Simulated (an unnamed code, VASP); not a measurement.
**LiPS3 in two plane-wave programs**

Aim: how closely do two programs agree when they are given the same cell, functional and k mesh?

Program: the unnamed code. Level of theory: plane waves, with VASP 6.6.1 beside it; single point at PBE. Results are calculated unless marked as measured.

## Step 1: The starting structure

It takes space group C2/m (No. 12, monoclinic). The conventional cell has a = 11.116 Å, b = 7.007 Å, c = 6.525 Å, α = 90.00°, β = 125.57°, γ = 90.00°. Nearest to S lie 2 P at 2.14 Å. Nearest to S lie 1 P at 2.01 Å and 2 Li at 2.60 Å. S has 1 P at 1.98 Å and 2 Li at 2.54 Å nearest. Nearest to P lie 4 S at 1.98 to 2.14 Å. Nearest to Li lie 4 S at 2.54 to 2.60 Å. Farther neighbours and most contacts between anions are not listed.

## Step 2: unnamed code: single point, PBE

The unnamed code runs on its default PAW (the set named soft_2) files.

A single point gives forces, pressure and levels at one fixed geometry, so differences don't come from the geometry; what else differs is listed under the comparison.

Contents of input.yaml:

```yaml
crystal:
  lattice:
    - [5.5578, -3.5035, 0.0]
    - [5.5578, 3.5035, 0.0]
    - [-3.7957895619, 0.0, 5.3074392707]
  atoms:
    - { symbol: S, position: [0.222953416, 0.777046584, 0.5] }
    - { symbol: S, position: [0.777046584, 0.222953416, 0.5] }
    - { symbol: S, position: [0.1988591977, 0.1988591977, 0.3229731114] }
    - { symbol: S, position: [0.8011408023, 0.8011408023, 0.6770268886] }
    - { symbol: S, position: [0.3217142488, 0.3217142488, 0.9413457536] }
    - { symbol: S, position: [0.6782857512, 0.6782857512, 0.0586542464] }
    - { symbol: P, position: [0.1536007162, 0.1536007162, 0.579243849] }
    - { symbol: P, position: [0.8463992838, 0.8463992838, 0.420756151] }
    - { symbol: Li, position: [0.7584985498, 0.2415014502, 0.0] }
    - { symbol: Li, position: [0.2415014502, 0.7584985498, 0.0] }
hamiltonian:
  xc: pbe
  pseudopotentials: { kind: paw }
kpoints:
  mp_grid: { grid: [4, 4, 4] }
scf:
  occupations: { method: gaussian, width: 0.01 }
  n_extra_bands: 6
output:
  forces: true
  stress: true
  eigenvalues: true
```

The run is started by

```sh
> dft run input.yaml --threads 4 --pin off --max-ram 9216MiB --backend cpu --events-out ev --progress --plain --runs-dir out
```

Numbers of over 12 decimals in the logs are rounded to 6 here.

The program printed:

```text
scf.n_extra_bands = 6 over 26 filled bands (N_el = 52.0): the run solves 32 bands
Engine: dft, aarch64-unknown-linux-gnu
Pseudopotentials: kind: paw
Pseudopotential: S, paw, valence charge 6, recommended cutoff 420 eV (normal), S.paw
Pseudopotential: P, paw, valence charge 5, recommended cutoff 420 eV (normal), P.paw
Pseudopotential: Li, paw, valence charge 3, recommended cutoff 420 eV (normal), Li.paw
Functional definition: PBE
  parameter kappa = 0.804
  parameter beta = 0.066725
  exchange = pbe_x(kappa = kappa, mu = beta*pi^2/3)
  correlation = pbe_c(beta = beta)
Crystal: 10 atoms, lattice volume = 206.690 Å³
Basis set: ecut = 420 eV, 3981 PW (Γ), exchange–correlation on 90×90×90 points (8 copies of the dense FFT grid, shifted against one another)
Bands: 32, of which v1, the nominal top of the filled ones, is band 26 counted from 1 (25 counted from 0)
Symmetry: 4 space group operations
Space group: C2/m (ITA 12), of the structure as read, at distance tolerance 5.9e-5 Å
k-points: 24 of 64
Non-local potential: S, projectors of the file, l = 0: 2, l = 1: 2, l = 2: 2
Non-local potential: P, projectors of the file, l = 0: 2, l = 1: 2, l = 2: 2
Non-local potential: Li, projectors of the file, l = 0: 3, l = 1: 2, l = 2: 1
PAW form: soft (Blöchl's): semilocal exchange-correlation on the pseudo side does not see the compensation charge
PAW one-centre angular grid: S, 110 points (default); XC on 64 Gauss nodes
PAW one-centre angular grid: P, 110 points (default); XC on 64 Gauss nodes
PAW one-centre angular grid: Li, 110 points (default); XC on 64 Gauss nodes
Initial density: superposition of atomic densities (neutral atoms: chi_scale 0, normalization atom), corrected by the library's trained network
Initial wavefunctions: pseudopotential atomic-orbital guess
Functional: x = pbe(κ = 0.804, μ = 0.219515), c = pbe(β = 0.066725)
SCF iter   1: F=—  HF=-7338.811548 eV  |F-HF|=—  |Δ(HF+E_count)|=         —  Δρ=1.45e-3  dr2=3.47e-3  ethr=1.77e-3  ⟨swp⟩=9.5  Hψ=4349  notcnv=0
preconditioner: auto → Resta (q_TF=auto, 2.168 Å⁻¹)  ε∞=4.7  [insulator: Δε(μ)=1.764 eV  Ē_g=9.363 eV  σ=0.010 eV  W_gap=1.00  n_scr=34 (ndim 8)  ℏωp=17.9 eV  f_vac=0.000  D(μ)=0.00/eV (n_scr^D=0)  ε∞_Penn≈4.7]
SCF iter   2: F=—  HF=-7338.808179 eV  |F-HF|=—  |Δ(HF+E_count)|=   3.37e-3  Δρ=8.24e-4  dr2=1.14e-3  ethr=6.68e-6  ⟨swp⟩=3.2  Hψ=2011  notcnv=0  defer=37
SCF iter   3: F=—  HF=-7338.808798 eV  |F-HF|=—  |Δ(HF+E_count)|=   6.19e-4  Δρ=3.80e-4  dr2=2.29e-4  ethr=2.19e-6  ⟨swp⟩=2.2  Hψ=1211  notcnv=0  defer=37
SCF iter   4: F=—  HF=-7338.809061 eV  |F-HF|=—  |Δ(HF+E_count)|=   2.63e-4  Δρ=1.40e-4  dr2=3.43e-5  ethr=4.39e-7  ⟨swp⟩=2.8  Hψ=1482  notcnv=0  defer=37
SCF iter   5: F=—  HF=-7338.809108 eV  |F-HF|=—  |Δ(HF+E_count)|=   4.65e-5  Δρ=3.18e-5  dr2=3.32e-6  ethr=6.60e-8  ⟨swp⟩=2.6  Hψ=1326  notcnv=0  defer=37
SCF iter   6: F=—  HF=-7338.809110 eV  |F-HF|=—  |Δ(HF+E_count)|=   1.91e-6  Δρ=7.05e-6  dr2=2.06e-7  ethr=6.38e-9  ⟨swp⟩=2.2  Hψ=1211  notcnv=0  defer=37
SCF iter   7: F=-7338.809110 eV  HF=-7338.809110 eV  |F-HF|=1.95e-9  |Δ(HF+E_count)|=   1.62e-8  Δρ=1.45e-6  dr2=7.25e-9  ethr=1.92e-10  ⟨swp⟩=11.1  Hψ=3824  notcnv=0
SCF 1 converged in 7 iterations: F = -7338.809110 eV  dr2 = 7.25e-9
  greatest PAW one-centre occupation: 1.000 electrons in one spin orbital (limit 2), on the Li atom at site 9 (counted from 0), in its partial waves of l = 0
SCF converged after 7 iterations
Free energy (F): -7338.809110 eV
Harris-Foulkes:  -7338.809110 eV  (|F-HF|=1.95e-9)
Internal energy: -7338.809110 eV  (E = F + TS)
E sigma→0 (E₀):  -7338.809110 eV
Fermi energy:    4.710816 eV
--- Per-component energies (eV) ---
  E_band       = -260.310359
  E_kinetic    = 832.334950
  E_local      = -1372.508078  (includes V_loc(G=0)·N_el)
  E_nonlocal   = 170.406927
  E_hartree    = 428.048160
  E_xc         = -729.338936
  E_vxc        = -676.468854  (∫ρ·V_xc dr)
  E_paw        = -4782.235433  (= ΣΔE_a)
  E_vpaw       = -70.171849  (= ΣTr[D̂ρ^β])
  E_aug_tail   = 0.000039  (compensation charges beyond the density's cutoff)
  E_ewald      = -1885.516739
  E_smearing   = -0.000000  (= −TS)
  E_closure    = -0.000000  (closes the sum)
  Σ components = -7338.809110   (vs F -7338.809110, Δ=0.00e0)
--- Forces (eV/Å), atoms counted from 1 ---
  atom   1  S      0.00000000    -0.14582808    -0.00000000
  atom   2  S      0.00000000     0.14582808     0.00000000
  atom   3  S      0.05398361    -0.00000000    -0.13716843
  atom   4  S     -0.05398361     0.00000000     0.13716843
  atom   5  S      0.05741572    -0.00000000     0.15448234
  atom   6  S     -0.05741572     0.00000000    -0.15448234
  atom   7  P     -0.01569108    -0.00000000    -0.03551943
  atom   8  P      0.01569108     0.00000000     0.03551943
  atom   9  Li     0.00000000    -0.01000759     0.00000000
  atom  10  Li    -0.00000000     0.01000759    -0.00000000
  max |Σ_I F_I| component: 3.47e-18 eV/Å
--- Stress (GPa, compression-positive) ---
        1.383661       0.000000      -0.047061
        0.000000       1.339277      -0.000000
       -0.047063      -0.000000       1.612071
  P = ⅓ Tr σ = 1.4450 GPa (14.450 kbar)
--- Band table (eV; the first three rows and the last of 24) ---
  k-point 0: bands = [... 22 lower, 3.0227, 3.3074, 3.4052, 3.8255, 5.9801, 6.5075, 6.8399, 7.6760, ... 2 higher]
  k-point 1: bands = [... 22 lower, 3.1015, 3.2409, 3.4044, 3.4118, 5.7224, 6.6118, 6.6436, 7.6404, ... 2 higher]
  k-point 2: bands = [... 22 lower, 3.0817, 3.1006, 3.1359, 3.1534, 5.5961, 6.4743, 6.6015, 7.8322, ... 2 higher]
  k-point 23: bands = [... 22 lower, 3.0770, 3.1138, 3.1566, 3.3324, 6.3255, 6.6341, 7.3517, 7.6661, ... 2 higher]
```

The job ended after 2.6 s (4 threads of Arm Neoverse V2, shared host; peak memory 0.59 GiB; 8.6 s of CPU time).

The run ends at a pressure of 1.45 GPa, with forces up to 0.16 eV/Å.

## Step 3: VASP: single point, PBE

The same cell, functional, mesh and smearing now go to VASP, with its own data sets and cutoff.

Lines of VASP's logs that name or quote its potential files are left out.

Contents of INCAR:

```
SYSTEM = LiPS3
PREC = Accurate
ENCUT = 650
EDIFF = 1E-07
NELM = 100
ISMEAR = 0
SIGMA = 0.01
LREAL = .FALSE.
ALGO = Normal
GGA = PE
NBANDS = 36
LORBIT = 11
LWAVE = .FALSE.
LCHARG = .FALSE.
KPAR = 4
```

Contents of POSCAR:

```
LiPS3
1.0
    5.5578000000     -3.5035000000      0.0000000000
    5.5578000000      3.5035000000      0.0000000000
   -3.7957895619      0.0000000000      5.3074392707
S P Li
6 2 2
Direct
    0.2229534160      0.7770465840      0.5000000000
    0.7770465840      0.2229534160      0.5000000000
    0.1988591977      0.1988591977      0.3229731114
    0.8011408023      0.8011408023      0.6770268886
    0.3217142488      0.3217142488      0.9413457536
    0.6782857512      0.6782857512      0.0586542464
    0.1536007162      0.1536007162      0.5792438490
    0.8463992838      0.8463992838      0.4207561510
    0.7584985498      0.2415014502      0.0000000000
    0.2415014502      0.7584985498      0.0000000000
```

Contents of KPOINTS:

```
Automatic mesh
0
Gamma
4 4 4
0 0 0
```

Potentials, in the order of the species: S, P and Li_sv (PBE family, release 64).

The run is started by

```sh
> mpirun -np 4 vasp_std
```

The program printed:

```text
[banner, memory and clock lines left out]
running    4 mpi-ranks, on    1 nodes
 distrk:  each k-point on    1 cores,    4 groups
 distr:  one band on    1 cores,    1 groups

 POSCAR found type information on POSCAR S P Li
 POSCAR found :  3 types and      10 ions
 LDA part: xc-table for (Slater+PW92), standard interpolation
 POSCAR, INCAR and KPOINTS ok, starting setup
 FFT: planning ... GRIDC
 FFT: planning ... GRID_SOFT
 FFT: planning ... GRID
 WAVECAR not read
 entering main loop
       N       E                     dE             d eps       ncg     rms          rms(c)
DAV:   1     0.357459652171E+03    0.35746E+03   -0.24876E+04  1728   0.154E+03
DAV:   2    -0.828460763818E+01   -0.36574E+03   -0.34971E+03  2192   0.283E+02
DAV:   3    -0.441688226686E+02   -0.35884E+02   -0.35628E+02  2572   0.857E+01
DAV:   4    -0.463789432832E+02   -0.22101E+01   -0.21985E+01  3168   0.189E+01
DAV:   5    -0.466880374208E+02   -0.30909E+00   -0.30905E+00  2608   0.364E+00    0.230E+01
DAV:   6    -0.451609006078E+02    0.15271E+01   -0.22952E+00  2112   0.718E+00    0.152E+01
DAV:   7    -0.450679182090E+02    0.92982E-01   -0.20335E+00  2232   0.548E+00    0.313E+00
DAV:   8    -0.450396997449E+02    0.28218E-01   -0.27113E-01  2096   0.240E+00    0.213E+00
DAV:   9    -0.450425010088E+02   -0.28013E-02   -0.40210E-02  2216   0.848E-01    0.656E-01
DAV:  10    -0.450426625181E+02   -0.16151E-03   -0.26934E-03  2528   0.272E-01    0.414E-01
DAV:  11    -0.450431446091E+02   -0.48209E-03   -0.12673E-03  2048   0.162E-01    0.943E-02
DAV:  12    -0.450431730593E+02   -0.28450E-04   -0.16433E-04  2576   0.567E-02    0.464E-02
DAV:  13    -0.450431918879E+02   -0.18829E-04   -0.50941E-05  2184   0.314E-02    0.226E-02
DAV:  14    -0.450431950213E+02   -0.31334E-05   -0.73947E-06  2240   0.143E-02    0.241E-02
DAV:  15    -0.450431951366E+02   -0.11526E-06   -0.20553E-06  2224   0.565E-03    0.138E-02
DAV:  16    -0.450431954586E+02   -0.32201E-06   -0.45568E-07  1868   0.313E-03    0.658E-03
DAV:  17    -0.450431954584E+02    0.22374E-09   -0.14870E-07  1416   0.173E-03
   1 F= -.45043195E+02 E0= -.45043195E+02  d E =-.151149E-65
```

From OUTCAR (step 3):

```text
ion  position               nearest neighbor table
   1  0.223  0.777  0.500-   7 2.14   8 2.14
   2  0.777  0.223  0.500-   7 2.14   8 2.14
   3  0.199  0.199  0.323-   7 2.01   9 2.60  10 2.60
   4  0.801  0.801  0.677-   8 2.01   9 2.60  10 2.60
   5  0.322  0.322  0.941-   7 1.98   9 2.54  10 2.54
   6  0.678  0.678  0.059-   8 1.98   9 2.54  10 2.54
   7  0.154  0.154  0.579-   5 1.98   3 2.01   1 2.14   2 2.14   8 2.94
   8  0.846  0.846  0.421-   6 1.98   4 2.01   1 2.14   2 2.14   7 2.94
   9  0.758  0.242  0.000-   5 2.54   6 2.54   3 2.60   4 2.60
  10  0.242  0.758  0.000-   5 2.54   6 2.54   3 2.60   4 2.60

  LATTYP: Found a base centered monoclinic cell.
 ALAT       =    11.1156000000
 B/A-ratio  =     0.6303753284
 C/A-ratio  =     0.5870218432
 COS(beta)  =    -0.5817212858

 Subroutine GETGRP returns: Found  4 space group operations
 (whereof  4 operations were pure point group operations)

The static configuration has the point symmetry C_2h.

 Found     24 irreducible k-points:

   k-points           NKPTS =     24   k-points in BZ     NKDIM =     24   number of bands    NBANDS=     36

   dimension x,y,z NGX =    56 NGY =   56 NGZ =   54
   dimension x,y,z NGXF=   112 NGYF=  112 NGZF=  108

   ENCUT  =  650.0 eV  47.77 Ry    6.91 a.u.  13.66 13.66 13.56*2*pi/ulx,y,z

   NELECT =      52.0000    total number of electrons

 k-points in reciprocal lattice and weights: Automatic mesh
   0.00000000  0.00000000  0.00000000       0.016
   0.25000000 -0.00000000  0.00000000       0.062
   0.50000000 -0.00000000  0.00000000       0.031
   0.25000000  0.25000000  0.00000000       0.031
   0.50000000  0.25000000  0.00000000       0.062
  -0.25000000  0.25000000  0.00000000       0.031
   0.50000000  0.50000000  0.00000000       0.016
   0.00000000  0.00000000  0.25000000       0.031
   0.25000000 -0.00000000  0.25000000       0.062
[...]
-0.25000000  0.25000000  0.50000000       0.031
   0.50000000  0.50000000  0.50000000       0.016

 average (electrostatic) potential at core
       1 -88.7569       2 -88.7569       3 -87.7071       4 -87.7071       5 -87.6118
       6 -87.6118       7 -87.2714       8 -87.2714       9 -61.3592      10 -61.3592

 E-fermi :   2.9594

 k-point     1 :       0.0000    0.0000    0.0000
  band No.  band energies     occupation
    ...
     22       1.4901      2.00000
     23       2.0384      2.00000
     24       2.3246      2.00000
     25       2.4203      2.00000
     26       2.8401      2.00000
     27       4.9933      0.00000
     28       5.5318      0.00000
     29       5.8779      0.00000
     30       6.7077      0.00000
     31       7.0036      0.00000
    ...

 k-point     2 :       0.2500   -0.0000    0.0000
  band No.  band energies     occupation
    ...
     22       1.5450      2.00000
     23       1.7462      2.00000
     24       2.1853      2.00000
     25       2.4756      2.00000
     26       2.5900      2.00000
     27       4.9095      0.00000
     28       5.6605      0.00000
     29       5.9607      0.00000
     30       6.6707      0.00000
     31       7.1620      0.00000
    ...

 k-point     3 :       0.5000   -0.0000    0.0000
  band No.  band energies     occupation
    ...
     22       1.5868      2.00000
     23       1.8195      2.00000
     24       2.1277      2.00000
     25       2.2385      2.00000
     26       2.3521      2.00000
     27       4.8191      0.00000
     28       5.7787      0.00000
     29       6.0129      0.00000
     30       6.6648      0.00000
     31       7.3110      0.00000
    ...

  Total        1.2505162      1.3873602      1.3933808      0.0000000      0.0000000     -0.0326378
  in kB        9.6934830     10.7542406     10.8009095      0.0000000      0.0000000     -0.2529948
  external PRESSURE =      10.4162110 kB  Pullay stress =       0.0000000 kB

  energy-cutoff  :      650.00
  volume of cell :      206.69
      direct lattice vectors                 reciprocal lattice vectors
     5.557800000 -3.503500000  0.000000000     0.089963655 -0.142714428  0.064340463
     5.557800000  3.503500000  0.000000000     0.089963655  0.142714428  0.064340463
    -3.795789562  0.000000000  5.307439271     0.000000000  0.000000000  0.188414780

 POSITION                                       TOTAL-FORCE (eV/Angst)
 -----------------------------------------------------------------------------------
      3.65991      1.94127      2.65372        -0.000000     -0.050842      0.000000
      3.65991     -1.94127      2.65372        -0.000000      0.050842      0.000000
      0.98450      0.00000      1.71416        -0.023697      0.000000     -0.064897
      6.33531      0.00000      3.59328         0.023697      0.000000      0.064897
      0.00290      0.00000      4.99614         0.027617      0.000000      0.040932
      7.31691      0.00000      0.31130        -0.027617      0.000000     -0.040932
     -0.49132      0.00000      3.07430         0.009820      0.000000     -0.017482
      7.81113      0.00000      2.23314        -0.009820      0.000000      0.017482
      5.55780     -1.81130      0.00000        -0.000000     -0.010390     -0.000000
      5.55780      1.81130      0.00000        -0.000000      0.010390      0.000000
 -----------------------------------------------------------------------------------
    total drift:                                0.000000     -0.000000     -0.000000

  FREE ENERGIE OF THE ION-ELECTRON SYSTEM (eV)
  ---------------------------------------------------
  free  energy   TOTEN  =       -45.0431954584 eV

  energy  without entropy=      -45.0431954584  energy(sigma->0) =      -45.04319546

 total charge
# of ion       s       p       d       tot
------------------------------------------
    1        1.372   2.334   0.000   3.706
    2        1.372   2.334   0.000   3.706
    3        1.353   2.392   0.000   3.745
    4        1.353   2.392   0.000   3.745
    5        1.350   2.414   0.000   3.764
    6        1.350   2.414   0.000   3.764
    7        0.981   1.380   0.000   2.361
    8        0.981   1.380   0.000   2.361
    9        2.010   0.037   0.000   2.048
   10        2.010   0.037   0.000   2.048
--------------------------------------------------
tot         14.133  17.114   0.000  31.247

[... 3 further parts left out ...]
```

The run ends at a pressure of 1.04 GPa, with forces up to 0.069 eV/Å.

## Step 4: Differences

Known differences besides the potentials themselves: the cutoff is 420 eV in the unnamed code and 650 eV in VASP; VASP leaves aspherical gradient terms in its spheres out (LASPH is not set), the unnamed code keeps them. Total energies have different zeros and are not compared.

The two programs side by side:

| quantity | unnamed code | VASP | difference |
| --- | --- | --- | --- |
| pressure (GPa) | 1.45 | 1.04 | +0.40 |
| gap on the k mesh (eV) | 1.771 | 1.768 | +0.003 |

Forces (eV/Å; atoms numbered as in POSCAR):

| atom | unnamed code x, y, z | VASP x, y, z |
| --- | --- | --- |
| S1 | 0.000, -0.146, 0.000 | 0.000, -0.051, 0.000 |
| S2 | 0.000, 0.146, 0.000 | 0.000, 0.051, 0.000 |
| S3 | 0.054, 0.000, -0.137 | -0.024, 0.000, -0.065 |
| S4 | -0.054, 0.000, 0.137 | 0.024, 0.000, 0.065 |
| S5 | 0.057, 0.000, 0.154 | 0.028, 0.000, 0.041 |
| S6 | -0.057, 0.000, -0.154 | -0.028, 0.000, -0.041 |
| P7 | -0.016, 0.000, -0.036 | 0.010, 0.000, -0.017 |
| P8 | 0.016, 0.000, 0.036 | -0.010, 0.000, 0.017 |
| Li9 | 0.000, -0.010, 0.000 | 0.000, -0.010, 0.000 |
| Li10 | 0.000, 0.010, 0.000 | 0.000, 0.010, 0.000 |

The forces differ by 48 meV/Å r.m.s., which is 184.4 % of the r.m.s. force of 0.03 eV/Å (both taken over all components). A gap on the mesh is an upper bound, since the band edges may lie between its points.

## Step 5: Further runs

Further runs change the set-up of one program: the unnamed code's method, potentials or start, or VASP's data sets, cutoff or form of LDA. The table gives the unnamed code less VASP for each quantity, since a change that brings one quantity closer may part another.

| run | r.m.s. force difference (meV/Å) | pressure (GPa) | gap on the k mesh (eV) |
| --- | --- | --- | --- |
| as above | 48 | 0.40 | 0.0026 |
| unnamed code's larger PAW set (cutoff 780 eV) | 49 | 0.41 | 0.0057 |
| norm-conserving potentials (cutoff 1034 eV) | 47 | 0.39 | -0.0061 |

Wall times of the further runs, in the table's order: the unnamed code 9.5 s and the unnamed code 12 s, on 4 threads of Arm Neoverse V2, shared host.

## Step 6: What came out

| Property | Result |
| --- | --- |
| r.m.s. force difference (single point, PBE) | 48 meV/Å |

The r.m.s. force difference is 48 meV/Å (single point, PBE), beyond the 12 meV/Å picked in this series as the mark of a large difference. Single point, PBE, the unnamed code's larger PAW set (cutoff 780 eV): the difference in gap on the k mesh goes from 0.0026 to 0.0057 eV. Single point, PBE, norm-conserving potentials (cutoff 1034 eV): the difference in gap on the k mesh goes from 0.0026 to -0.0061 eV. 1 further run of this series is not shown here. Such differences can come from data sets, numerical settings and the points named under the comparisons, not from the functional's error against experiment.

[Lines on the potential files, build, host, timing and source positions are cut from VASP's logs without a mark.]

[Logs are printed without paths, hosts, clocks, repeated set-up lines and the standing remarks that a program may print on its own settings, such as how far it seeks lower states.]

[Hosts, paths, dates, database ids (printed as entryN), source tags and the programs' standing remarks are cut or masked in the printed files.]
